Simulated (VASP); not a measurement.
# Cs2Se: band edges, masses and strain, part 6 of 11

The runs below take Cs2Se at its given cell and follow the band edges through several levels. The start is a computed cell from the Materials Project.

VASP 6.6.1, plane waves and PAW; the level of theory is named at each step.

So far, least gap on mesh and path (eV): step 3 (bands on a dense mesh, LDA) 1.07; step 5 (bands with spin-orbit coupling, LDA, spin-orbit coupling) 1.03; step 8 (bands on the mesh of the strain series, LDA) 1.07.

## (9) Strained cell, atoms relaxed, strain hydrostatic -0.5 %

Level of this step: LDA; plane waves and PAW (Cs_sv, Se) (VASP).

Strain can move atoms inside the cell where symmetry leaves them free, so a relaxation comes before the gap is read.

Contents of INCAR:

```
SYSTEM = Cs2Se
PREC = Accurate
ENCUT = 400
EDIFF = 1E-06
NELM = 100
ISMEAR = 0
SIGMA = 0.02
LREAL = .FALSE.
ALGO = Normal
GGA = CA
NBANDS = 18
LORBIT = 11
LWAVE = .FALSE.
LCHARG = .FALSE.
KPAR = 4
IBRION = 2
NSW = 30
ISIF = 2
EDIFFG = -0.003
```

Contents of POSCAR:

```
Cs2Se
1.0
    5.4774818794      0.0000000000      0.0000000000
   -2.7387409397      4.7436384568      0.0000000000
    0.0000000000      0.0000000000      6.5932819300
Cs Se
2 1
Direct
    0.6666666670      0.3333333330      0.7857068537
    0.3333333330      0.6666666670      0.2142931463
    0.0000000000      0.0000000000      0.0000000000
```

Contents of KPOINTS:

```
Automatic mesh
0
Gamma
6 6 4
0 0 0
```

The projector-augmented-wave data sets are Cs_sv and Se (LDA family, release 64).

Started as:

```sh
> mpirun -np 4 vasp_std
```

The log of the run:

```text
[... set-up lines as in an earlier step ...]
 entering main loop
       N       E                     dE             d eps       ncg     rms          rms(c)
DAV:   1     0.140210393467E+03    0.14021E+03   -0.80315E+03   864   0.858E+02
DAV:   2     0.289333721592E+01   -0.13732E+03   -0.13430E+03  1134   0.175E+02
DAV:   3    -0.108391674303E+02   -0.13733E+02   -0.13715E+02   948   0.603E+01
DAV:   4    -0.110276631330E+02   -0.18850E+00   -0.18845E+00  1236   0.859E+00
DAV:   5    -0.110289614748E+02   -0.12983E-02   -0.12983E-02  1082   0.657E-01    0.377E+00
DAV:   6    -0.939876678929E+01    0.16302E+01   -0.37931E+00   914   0.596E+00    0.197E+00
DAV:   7    -0.913514360901E+01    0.26362E+00   -0.14277E+00  1080   0.379E+00    0.115E+00
DAV:   8    -0.911690634003E+01    0.18237E-01   -0.20459E-01   972   0.166E+00    0.382E-01
DAV:   9    -0.911013006015E+01    0.67763E-02   -0.26094E-01  1010   0.163E+00    0.428E-01
DAV:  10    -0.910393082714E+01    0.61992E-02   -0.21783E-02   930   0.597E-01    0.161E-01
DAV:  11    -0.910371613841E+01    0.21469E-03   -0.22919E-02   952   0.416E-01    0.807E-02
DAV:  12    -0.910325645509E+01    0.45968E-03   -0.35214E-03   942   0.218E-01    0.155E-02
DAV:  13    -0.910327760513E+01   -0.21150E-04   -0.27839E-04  1072   0.620E-02    0.100E-02
DAV:  14    -0.910327584378E+01    0.17613E-05   -0.13178E-05  1122   0.154E-02    0.357E-03
DAV:  15    -0.910327544284E+01    0.40094E-06   -0.28483E-06   790   0.604E-03
   1 F= -.91032754E+01 E0= -.91032754E+01  d E =-.910328E+01
 curvature:   0.00 expect dE= 0.000E+00 dE for cont linesearch  0.000E+00
 trial: gam= 0.00000 g(F)=  0.149E-03 g(S)=  0.000E+00 ort = 0.000E+00 (trialstep = 0.100E+01)
 search vector abs. value=  0.149E-03
 bond charge predicted
       N       E                     dE             d eps       ncg     rms          rms(c)
DAV:   1    -0.910339442332E+01   -0.11858E-03   -0.11711E-02   888   0.522E-01    0.137E-02
DAV:   2    -0.910342094753E+01   -0.26524E-04   -0.29047E-04   924   0.894E-02    0.659E-03
DAV:   3    -0.910342022744E+01    0.72009E-06   -0.20516E-06  1140   0.921E-03
   2 F= -.91034202E+01 E0= -.91034202E+01  d E =-.144785E-03
[...]
3 F= -.91037969E+01 E0= -.91037969E+01  d E =-.521505E-03
[...]
4 F= -.91042960E+01 E0= -.91042960E+01  d E =-.102052E-02
[...]
5 F= -.91042520E+01 E0= -.91042520E+01  d E =-.976551E-03
 curvature:   1.96 expect dE= 0.555E-04 dE for cont linesearch  0.555E-04
 ZBRENT: bracketing found
 ZBRENT: interpolating
 opt :  15.4527  next Energy=    -9.104443 (dE=-0.117E-02)
 bond charge predicted
       N       E                     dE             d eps       ncg     rms          rms(c)
DAV:   1    -0.910336134990E+01    0.89050E-03   -0.50201E-01   864   0.341E+00    0.894E-02
DAV:   2    -0.910450348752E+01   -0.11421E-02   -0.12486E-02   900   0.586E-01    0.435E-02
DAV:   3    -0.910447079080E+01    0.32697E-04   -0.88839E-05  1168   0.602E-02    0.304E-02
DAV:   4    -0.910444719365E+01    0.23597E-04   -0.10678E-04   938   0.560E-02    0.926E-03
DAV:   5    -0.910444845363E+01   -0.12600E-05   -0.14081E-05   984   0.192E-02    0.486E-03
DAV:   6    -0.910444849830E+01   -0.44669E-07   -0.95893E-07   776   0.569E-03
   6 F= -.91044485E+01 E0= -.91044485E+01  d E =-.117306E-02
 curvature:  -5.21 expect dE=-0.140E-06 dE for cont linesearch -0.140E-06
 trial: gam=-0.01325 g(F)=  0.269E-07 g(S)=  0.000E+00 ort = 0.200E-05 (trialstep = 0.389E+01)
 search vector abs. value=  0.105E-09
 reached required accuracy - stopping structural energy minimisation
```

The job ended after 30 s (4 MPI ranks of Intel Xeon Platinum 8488C (Sapphire Rapids), shared host; peak memory 0.83 GiB).

Parts of OUTCAR (step 9):

```text
   ENCUT  =  400.0 eV  29.40 Ry    5.42 a.u.   8.93  8.93 10.75*2*pi/ulx,y,z

   NELECT =      24.0000    total number of electrons

 E-fermi :   0.1649

 k-point     1 :       0.0000    0.0000    0.0000
  band No.  band energies     occupation
    ...
      8      -8.1090      2.00000
      9      -8.1003      2.00000
     10      -0.5598      2.00000
     11      -0.3972      2.00000
     12      -0.3972      2.00000
     13       1.1081      0.00000
     14       3.7648      0.00000
     15       4.3037      0.00000
     16       4.3037      0.00000
     17       4.8821      0.00000
    ...

  Total       -0.8117366     -0.8117366     -0.3888911      0.0000000      0.0000000     -0.0000000
  in kB       -7.5915686     -7.5915686     -3.6370093      0.0000000      0.0000000     -0.0000000
  external PRESSURE =      -6.2733822 kB  Pullay stress =       0.0000000 kB

 POSITION                                       TOTAL-FORCE (eV/Angst)
 -----------------------------------------------------------------------------------
      2.73874      1.58121      5.15110         0.000000      0.000000     -0.000528
     -0.00000      3.16243      1.44218        -0.000000      0.000000      0.000528
      0.00000      0.00000      0.00000         0.000000      0.000000      0.000000
 -----------------------------------------------------------------------------------
    total drift:                               -0.000000      0.000000      0.000000

  FREE ENERGIE OF THE ION-ELECTRON SYSTEM (eV)
  ---------------------------------------------------
  free  energy   TOTEN  =        -9.1044484983 eV

  energy  without entropy=       -9.1044484983  energy(sigma->0) =       -9.10444850

[... 5 parts as in an earlier step ...]

[... 12 further parts left out ...]
```

CONTCAR:

```
Cs2Se
   1.00000000000000
     5.4774818794000000    0.0000000000000000    0.0000000000000000
    -2.7387409397000000    4.7436384568000003    0.0000000000000000
     0.0000000000000000    0.0000000000000000    6.5932819299999998
  Cs              Se
     2     1
Direct
     0.6666666670000012    0.3333333329999988    0.7812653765818973
     0.3333333329999988    0.6666666670000012    0.2187346234181027
     0.0000000000000000    0.0000000000000000    0.0000000000000000
```

Step by step:

| step | energy less that of the first step (eV) | largest force (eV/Å) |
| --- | --- | --- |
| 1 | 0.0000 | 0.0393 |
| 2 | -0.0001 | 0.0366 |
| 3 | -0.0005 | 0.0294 |
| 4 | -0.0010 | 0.0143 |
| 5 | -0.0010 | 0.0171 |
| 6 | -0.0012 | 0.0005 |

The atoms that moved most (Å):

| atom | dx | dy | dz | length |
| --- | --- | --- | --- | --- |
| Cs1 | 0.000 | 0.000 | -0.029 | 0.029 |
| Cs2 | 0.000 | 0.000 | 0.029 | 0.029 |

The relaxed structure:

```
Cs Se
1.0
     5.47748    0.00000    0.00000
    -2.73874    4.74364    0.00000
     0.00000    0.00000    6.59328
Cs Se
2 1
Direct
  0.66667 0.33333 0.78127
  0.33333 0.66667 0.21873
  0.00000 0.00000 0.00000
```

This step gave:

```yaml
electronic_steps: 41
bands: 18
free_energy_toten: -9.104 eV
fermi_energy: 0.1649 eV
pressure: -0.6273 GPa
gap_on_the_k_mesh: 1.078 eV
least_direct_gap_on_the_k_mesh: 1.505 eV
```

The relaxation ends 0.4 meV an atom lower, with a largest force of 5.3e-4 eV/Å.

## (10) Bands of the strained cell, strain hydrostatic -0.5 %

The gap is read at the strained, relaxed geometry.

Changes to INCAR since step 9:

```diff
@@ -10,3 +10,3 @@
 GGA = CA
-NBANDS = 18
+NBANDS = 25
 LORBIT = 11
@@ -15,5 +15,2 @@
 KPAR = 4
-IBRION = 2
-NSW = 30
 ISIF = 2
-EDIFFG = -0.003
```

Contents of POSCAR:

```
Cs2Se
1.0
    5.4774818794      0.0000000000      0.0000000000
   -2.7387409397      4.7436384568      0.0000000000
    0.0000000000      0.0000000000      6.5932819300
Cs Se
2 1
Direct
    0.6666666670      0.3333333330      0.7812653766
    0.3333333330      0.6666666670      0.2187346234
    0.0000000000      0.0000000000      0.0000000000
```

KPOINTS is that of step 9.

Contents of KPOINTS_OPT:

```
Line mode
16
Line-mode
Reciprocal
  0.00000000   0.00000000   0.00000000 GAMMA
  0.50000000   0.00000000   0.00000000 M

  0.50000000   0.00000000   0.00000000 M
  0.33333333   0.33333333   0.00000000 K

  0.33333333   0.33333333   0.00000000 K
  0.00000000   0.00000000   0.00000000 GAMMA

  0.00000000   0.00000000   0.00000000 GAMMA
  0.00000000   0.00000000   0.50000000 A

  0.00000000   0.00000000   0.50000000 A
  0.50000000   0.00000000   0.50000000 L

  0.50000000   0.00000000   0.50000000 L
  0.33333333   0.33333333   0.50000000 H

  0.33333333   0.33333333   0.50000000 H
  0.00000000   0.00000000   0.50000000 A

  0.50000000   0.00000000   0.50000000 L
  0.50000000   0.00000000   0.00000000 M

  0.33333333   0.33333333   0.00000000 K
  0.33333333   0.33333333   0.50000000 H
```

Started as:

```sh
> mpirun -np 4 vasp_std
```

The log of the run:

```text
[... set-up lines as in an earlier step ...]
 entering main loop
       N       E                     dE             d eps       ncg     rms          rms(c)
DAV:   1     0.128976254012E+03    0.12898E+03   -0.76649E+03  1200   0.615E+02
DAV:   2     0.186827667769E+01   -0.12711E+03   -0.12165E+03  1580   0.136E+02
DAV:   3    -0.108515395981E+02   -0.12720E+02   -0.12676E+02  1561   0.449E+01
DAV:   4    -0.110136989432E+02   -0.16216E+00   -0.16211E+00  1478   0.593E+00
DAV:   5    -0.110150342218E+02   -0.13353E-02   -0.13352E-02  1577   0.543E-01    0.375E+00
DAV:   6    -0.939230909765E+01    0.16227E+01   -0.24769E+00  1332   0.425E+00    0.189E+00
DAV:   7    -0.913855108296E+01    0.25376E+00   -0.11058E+00  1477   0.275E+00    0.118E+00
DAV:   8    -0.912587115260E+01    0.12680E-01   -0.22659E-01  1425   0.136E+00    0.488E-01
DAV:   9    -0.911629523723E+01    0.95759E-02   -0.27538E-01  1402   0.139E+00    0.488E-01
DAV:  10    -0.910773107098E+01    0.85642E-02   -0.23408E-02  1333   0.487E-01    0.232E-01
DAV:  11    -0.910492154559E+01    0.28095E-02   -0.32428E-02  1380   0.438E-01    0.855E-02
DAV:  12    -0.910444675362E+01    0.47479E-03   -0.46886E-03  1329   0.225E-01    0.424E-02
DAV:  13    -0.910445102850E+01   -0.42749E-05   -0.15165E-04  1448   0.410E-02    0.151E-02
DAV:  14    -0.910444927664E+01    0.17519E-05   -0.63515E-06  1440   0.105E-02    0.637E-03
DAV:  15    -0.910444840214E+01    0.87450E-06   -0.81161E-06  1486   0.736E-03
   1 F= -.91044484E+01 E0= -.91044484E+01  d E =-.185520E-31
 Start KPOINTS_OPT (optional k-point list driver)
k-point batch [1-24\144]
       N       E                     dE             ncg
DAV:   1    -0.179776612160E+04   -0.91244E+04     1200
DAV:   2    -0.468247346099E+04   -0.28847E+04     1518
DAV:   3    -0.496846569339E+04   -0.28599E+03     1585
DAV:   4    -0.497211187603E+04   -0.36462E+01     1464
DAV:   5    -0.497214296581E+04   -0.31090E-01     1595
DAV:   6    -0.497214334780E+04   -0.38200E-03     1472
DAV:   7    -0.497214335359E+04   -0.57872E-05     1574
DAV:   8    -0.497214335368E+04   -0.87000E-07     1112
[...]
k-point batch [121-144\144]
       N       E                     dE             ncg
DAV:   1    -0.181761758240E+04   -0.14665E+05     1200
DAV:   2    -0.467296537779E+04   -0.28553E+04     1518
DAV:   3    -0.495879271405E+04   -0.28583E+03     1579
DAV:   4    -0.496237003753E+04   -0.35773E+01     1432
DAV:   5    -0.496240070332E+04   -0.30666E-01     1570
DAV:   6    -0.496240109284E+04   -0.38952E-03     1482
DAV:   7    -0.496240109910E+04   -0.62604E-05     1543
DAV:   8    -0.496240109920E+04   -0.96834E-07     1141
```

Run time: 47 s. Hardware: 4 MPI ranks; peak memory 1 GiB.

OUTCAR, selected parts (step 10):

```text
   NELECT =      24.0000    total number of electrons

 E-fermi :   0.1919

 k-point     1 :       0.0000    0.0000    0.0000
  band No.  band energies     occupation
    ...
      8      -8.1091      2.00000
      9      -8.1005      2.00000
     10      -0.5593      2.00000
     11      -0.3968      2.00000
     12      -0.3968      2.00000
     13       1.1083      0.00000
     14       3.7652      0.00000
     15       4.3037      0.00000
     16       4.3037      0.00000
     17       4.8822      0.00000
    ...

  Total       -0.8136880     -0.8136880     -0.3905268      0.0000000      0.0000000      0.0000000
  in kB       -7.6098184     -7.6098184     -3.6523063      0.0000000      0.0000000      0.0000000
  external PRESSURE =      -6.2906477 kB  Pullay stress =       0.0000000 kB

 POSITION                                       TOTAL-FORCE (eV/Angst)
 -----------------------------------------------------------------------------------
      2.73874      1.58121      5.15110        -0.000000      0.000000     -0.000281
     -0.00000      3.16243      1.44218         0.000000     -0.000000      0.000281
      0.00000      0.00000      0.00000         0.000000      0.000000      0.000000
 -----------------------------------------------------------------------------------
    total drift:                                0.000000     -0.000000     -0.000000

  FREE ENERGIE OF THE ION-ELECTRON SYSTEM (eV)
  ---------------------------------------------------
  free  energy   TOTEN  =        -9.1044484021 eV

  energy  without entropy=       -9.1044484021  energy(sigma->0) =       -9.10444840

[... 7 parts as in an earlier step ...]

[... 10 further parts left out ...]
```

This step gave:

```yaml
electronic_steps: 15
bands: 25
fermi_energy: 0.1919 eV
pressure: -0.6291 GPa
least_gap_on_mesh_and_path: 1.077 eV
least_direct_gap_on_mesh_and_path: 1.505 eV
```

The electronic bands at the labelled points (eV, zero at the valence-band top; v1 is the highest filled band, c1 the lowest empty one):

| point | v4 | v3 | v2 | v1 | c1 | c2 | c3 | c4 |
| --- | --- | --- | --- | --- | --- | --- | --- | --- |
| Γ | -8.13 | -0.59 | -0.43 | -0.43 | 1.08 | 3.73 | 4.27 | 4.27 |
| 0.47 of the way | -8.02 | -0.63 | -0.34 | -0.31 | 1.86 | 2.99 | 3.68 | 4.21 |
| M | -8.00 | -0.62 | -0.17 | 0.00 | 2.60 | 2.83 | 2.84 | 4.38 |
| 0.47 of the way | -8.01 | -0.50 | -0.18 | -0.02 | 2.60 | 2.73 | 2.80 | 4.46 |
| K | -8.01 | -0.26 | -0.26 | -0.06 | 2.62 | 2.62 | 2.70 | 4.90 |
| 0.47 of the way | -8.00 | -0.57 | -0.37 | -0.15 | 2.18 | 2.84 | 3.30 | 4.37 |
| Γ | -8.13 | -0.59 | -0.43 | -0.43 | 1.08 | 3.73 | 4.27 | 4.27 |
| 0.47 of the way | -8.16 | -0.69 | -0.45 | -0.45 | 1.54 | 3.85 | 3.97 | 3.97 |
| A | -8.18 | -0.79 | -0.47 | -0.47 | 2.68 | 3.11 | 3.71 | 3.71 |
| 0.47 of the way | -8.06 | -0.64 | -0.36 | -0.32 | 2.62 | 3.36 | 3.88 | 4.02 |
| L | -7.92 | -0.63 | -0.14 | -0.06 | 2.77 | 3.21 | 3.74 | 4.48 |
| 0.47 of the way | -7.93 | -0.53 | -0.21 | -0.10 | 2.95 | 3.27 | 3.88 | 3.91 |
| H | -7.94 | -0.31 | -0.31 | -0.19 | 3.27 | 3.27 | 3.68 | 4.30 |
| 0.47 of the way | -8.01 | -0.54 | -0.42 | -0.18 | 2.69 | 3.39 | 3.73 | 4.23 |
| A | -8.18 | -0.79 | -0.47 | -0.47 | 2.68 | 3.11 | 3.71 | 3.71 |
| jump to L | -7.92 | -0.63 | -0.14 | -0.06 | 2.77 | 3.21 | 3.74 | 4.48 |
| 0.47 of the way | -7.96 | -0.62 | -0.15 | -0.04 | 2.75 | 2.94 | 3.24 | 4.45 |
| M | -8.00 | -0.62 | -0.17 | 0.00 | 2.60 | 2.83 | 2.84 | 4.38 |
| jump to K | -8.01 | -0.26 | -0.26 | -0.06 | 2.62 | 2.62 | 2.70 | 4.90 |
| 0.53 of the way | -7.97 | -0.29 | -0.29 | -0.14 | 2.90 | 2.90 | 3.13 | 4.64 |
| H | -7.94 | -0.31 | -0.31 | -0.19 | 3.27 | 3.27 | 3.68 | 4.30 |

Of the projections kept (Cs, Se), the largest for each band there; the rest of the weight can lie on other orbitals:

| point | v4 | v3 | v2 | v1 | c1 | c2 | c3 | c4 |
| --- | --- | --- | --- | --- | --- | --- | --- | --- |
| Γ | Cs 1.00 | Se 0.93 | Se 0.89 | Se 0.89 | Cs 0.69 | Se 0.54 | Cs 0.94 | Cs 0.94 |
| M | Cs 0.87 | Se 0.88 | Se 0.86 | Se 0.89 | Cs 0.97 | Cs 0.60 | Cs 0.91 | Cs 0.92 |
| K | Cs 0.85 | Se 0.85 | Se 0.85 | Se 0.91 | Cs 0.87 | Cs 0.87 | Cs 0.95 | Cs 0.97 |
| Γ | Cs 1.00 | Se 0.93 | Se 0.89 | Se 0.89 | Cs 0.69 | Se 0.54 | Cs 0.94 | Cs 0.94 |
| A | Cs 1.00 | Se 0.91 | Se 0.89 | Se 0.89 | Se 0.54 | Cs 0.64 | Cs 0.94 | Cs 0.94 |
| L | Cs 0.90 | Se 0.88 | Se 0.86 | Se 0.87 | Cs 0.93 | Cs 0.75 | Cs 0.94 | Cs 0.50 |

For the least gap on mesh and path, step 8 gave 1.07 eV; this run, with strain hydrostatic -0.5 %, gives 1.08 eV.

## (11) Strained cell, atoms relaxed, strain hydrostatic 0.5 %

Changes to INCAR since step 10:

```diff
@@ -10,3 +10,3 @@
 GGA = CA
-NBANDS = 25
+NBANDS = 18
 LORBIT = 11
@@ -15,2 +15,5 @@
 KPAR = 4
+IBRION = 2
+NSW = 30
 ISIF = 2
+EDIFFG = -0.003
```

Contents of POSCAR:

```
Cs2Se
1.0
    5.5325319486      0.0000000000      0.0000000000
   -2.7662659743      4.7913132152      0.0000000000
    0.0000000000      0.0000000000      6.6595460700
Cs Se
2 1
Direct
    0.6666666670      0.3333333330      0.7857068537
    0.3333333330      0.6666666670      0.2142931463
    0.0000000000      0.0000000000      0.0000000000
```

KPOINTS is that of step 10.

Started as:

```sh
> mpirun -np 4 vasp_std
```

The log of the run:

```text
[... set-up lines as in an earlier step ...]
 entering main loop
       N       E                     dE             d eps       ncg     rms          rms(c)
DAV:   1     0.140485181928E+03    0.14049E+03   -0.79268E+03   864   0.852E+02
DAV:   2     0.305925233969E+01   -0.13743E+03   -0.13300E+03  1142   0.172E+02
DAV:   3    -0.108284178983E+02   -0.13888E+02   -0.13871E+02   956   0.604E+01
DAV:   4    -0.110214653746E+02   -0.19305E+00   -0.19300E+00  1246   0.864E+00
[...]
DAV:  12    -0.908259946566E+01    0.43940E-03   -0.35233E-03   940   0.207E-01    0.114E-02
DAV:  13    -0.908262306582E+01   -0.23600E-04   -0.21806E-04  1064   0.596E-02    0.105E-02
DAV:  14    -0.908262345459E+01   -0.38878E-06   -0.37212E-06  1146   0.981E-03
   1 F= -.90826235E+01 E0= -.90826235E+01  d E =-.908262E+01
[... from here on, the cycles between the ionic steps are left out ...]
   2 F= -.90827126E+01 E0= -.90827126E+01  d E =-.891013E-04
   3 F= -.90829490E+01 E0= -.90829490E+01  d E =-.325568E-03
   4 F= -.90832705E+01 E0= -.90832705E+01  d E =-.647075E-03
   5 F= -.90833308E+01 E0= -.90833308E+01  d E =-.707367E-03
   6 F= -.90834050E+01 E0= -.90834050E+01  d E =-.781521E-03
[...]
reached required accuracy - stopping structural energy minimisation
```

It took 30 s on 4 MPI ranks; peak memory 0.82 GiB; 99 s of CPU time.

OUTCAR, selected parts (step 11):

```text
  Total       -0.9681571     -0.9681571     -0.3456819      0.0000000      0.0000000     -0.0000000
  in kB       -8.7868515     -8.7868515     -3.1373580      0.0000000      0.0000000     -0.0000000
  external PRESSURE =      -6.9036870 kB  Pullay stress =       0.0000000 kB

 POSITION                                       TOTAL-FORCE (eV/Angst)
 -----------------------------------------------------------------------------------
      2.76627      1.59710      5.25716         0.000000      0.000000      0.000351
     -0.00000      3.19421      1.40239        -0.000000     -0.000000     -0.000351
      0.00000      0.00000      0.00000         0.000000      0.000000      0.000000
 -----------------------------------------------------------------------------------
    total drift:                               -0.000000      0.000000     -0.000000

  FREE ENERGIE OF THE ION-ELECTRON SYSTEM (eV)
  ---------------------------------------------------
  free  energy   TOTEN  =        -9.0834049756 eV

  energy  without entropy=       -9.0834049756  energy(sigma->0) =       -9.08340498

[... 2 parts as in an earlier step ...]

[... 2 further parts left out ...]
[key lines of the parts left out:]
E-fermi :   0.0382
```

The steps of the relaxation:

| step | energy less that of the first step (eV) | largest force (eV/Å) |
| --- | --- | --- |
| 1 | 0.0000 | 0.0309 |
| 2 | -0.0001 | 0.0296 |
| 3 | -0.0003 | 0.0235 |
| 4 | -0.0006 | 0.0122 |
| 5 | -0.0007 | 0.0101 |
| 6 | -0.0008 | 0.0004 |

The atoms that moved most (Å):

| atom | dx | dy | dz | length |
| --- | --- | --- | --- | --- |
| Cs2 | 0.000 | 0.000 | -0.025 | 0.025 |
| Cs1 | 0.000 | 0.000 | 0.025 | 0.025 |

Final coordinates:

```xyz
3
Lattice="5.5325 0.0000 0.0000 -2.7663 4.7913 0.0000 0.0000 0.0000 6.6595" Properties=species:S:1:pos:R:3 pbc="T T T"
Cs    2.7663    1.5971    5.2572
Cs    0.0000    3.1942    1.4024
Se    0.0000    0.0000    0.0000
```

The relaxation ends 0.3 meV an atom lower, with a largest force of 3.5e-4 eV/Å.

[end of part 6 of 11]

[Lines on the potential files, build, host, timing and source positions are cut from VASP's logs without a mark.]

[Logs are printed without paths, hosts, clocks, repeated set-up lines and the standing remarks that a program may print on its own settings, such as how far it seeks lower states.]

[Hosts, paths, dates, database ids (printed as entryN), source tags and the programs' standing remarks are cut or masked in the printed files.]

[In band tables of VASP the shares of atoms and orbitals are scaled to a sum of 1 inside the atoms' spheres.]
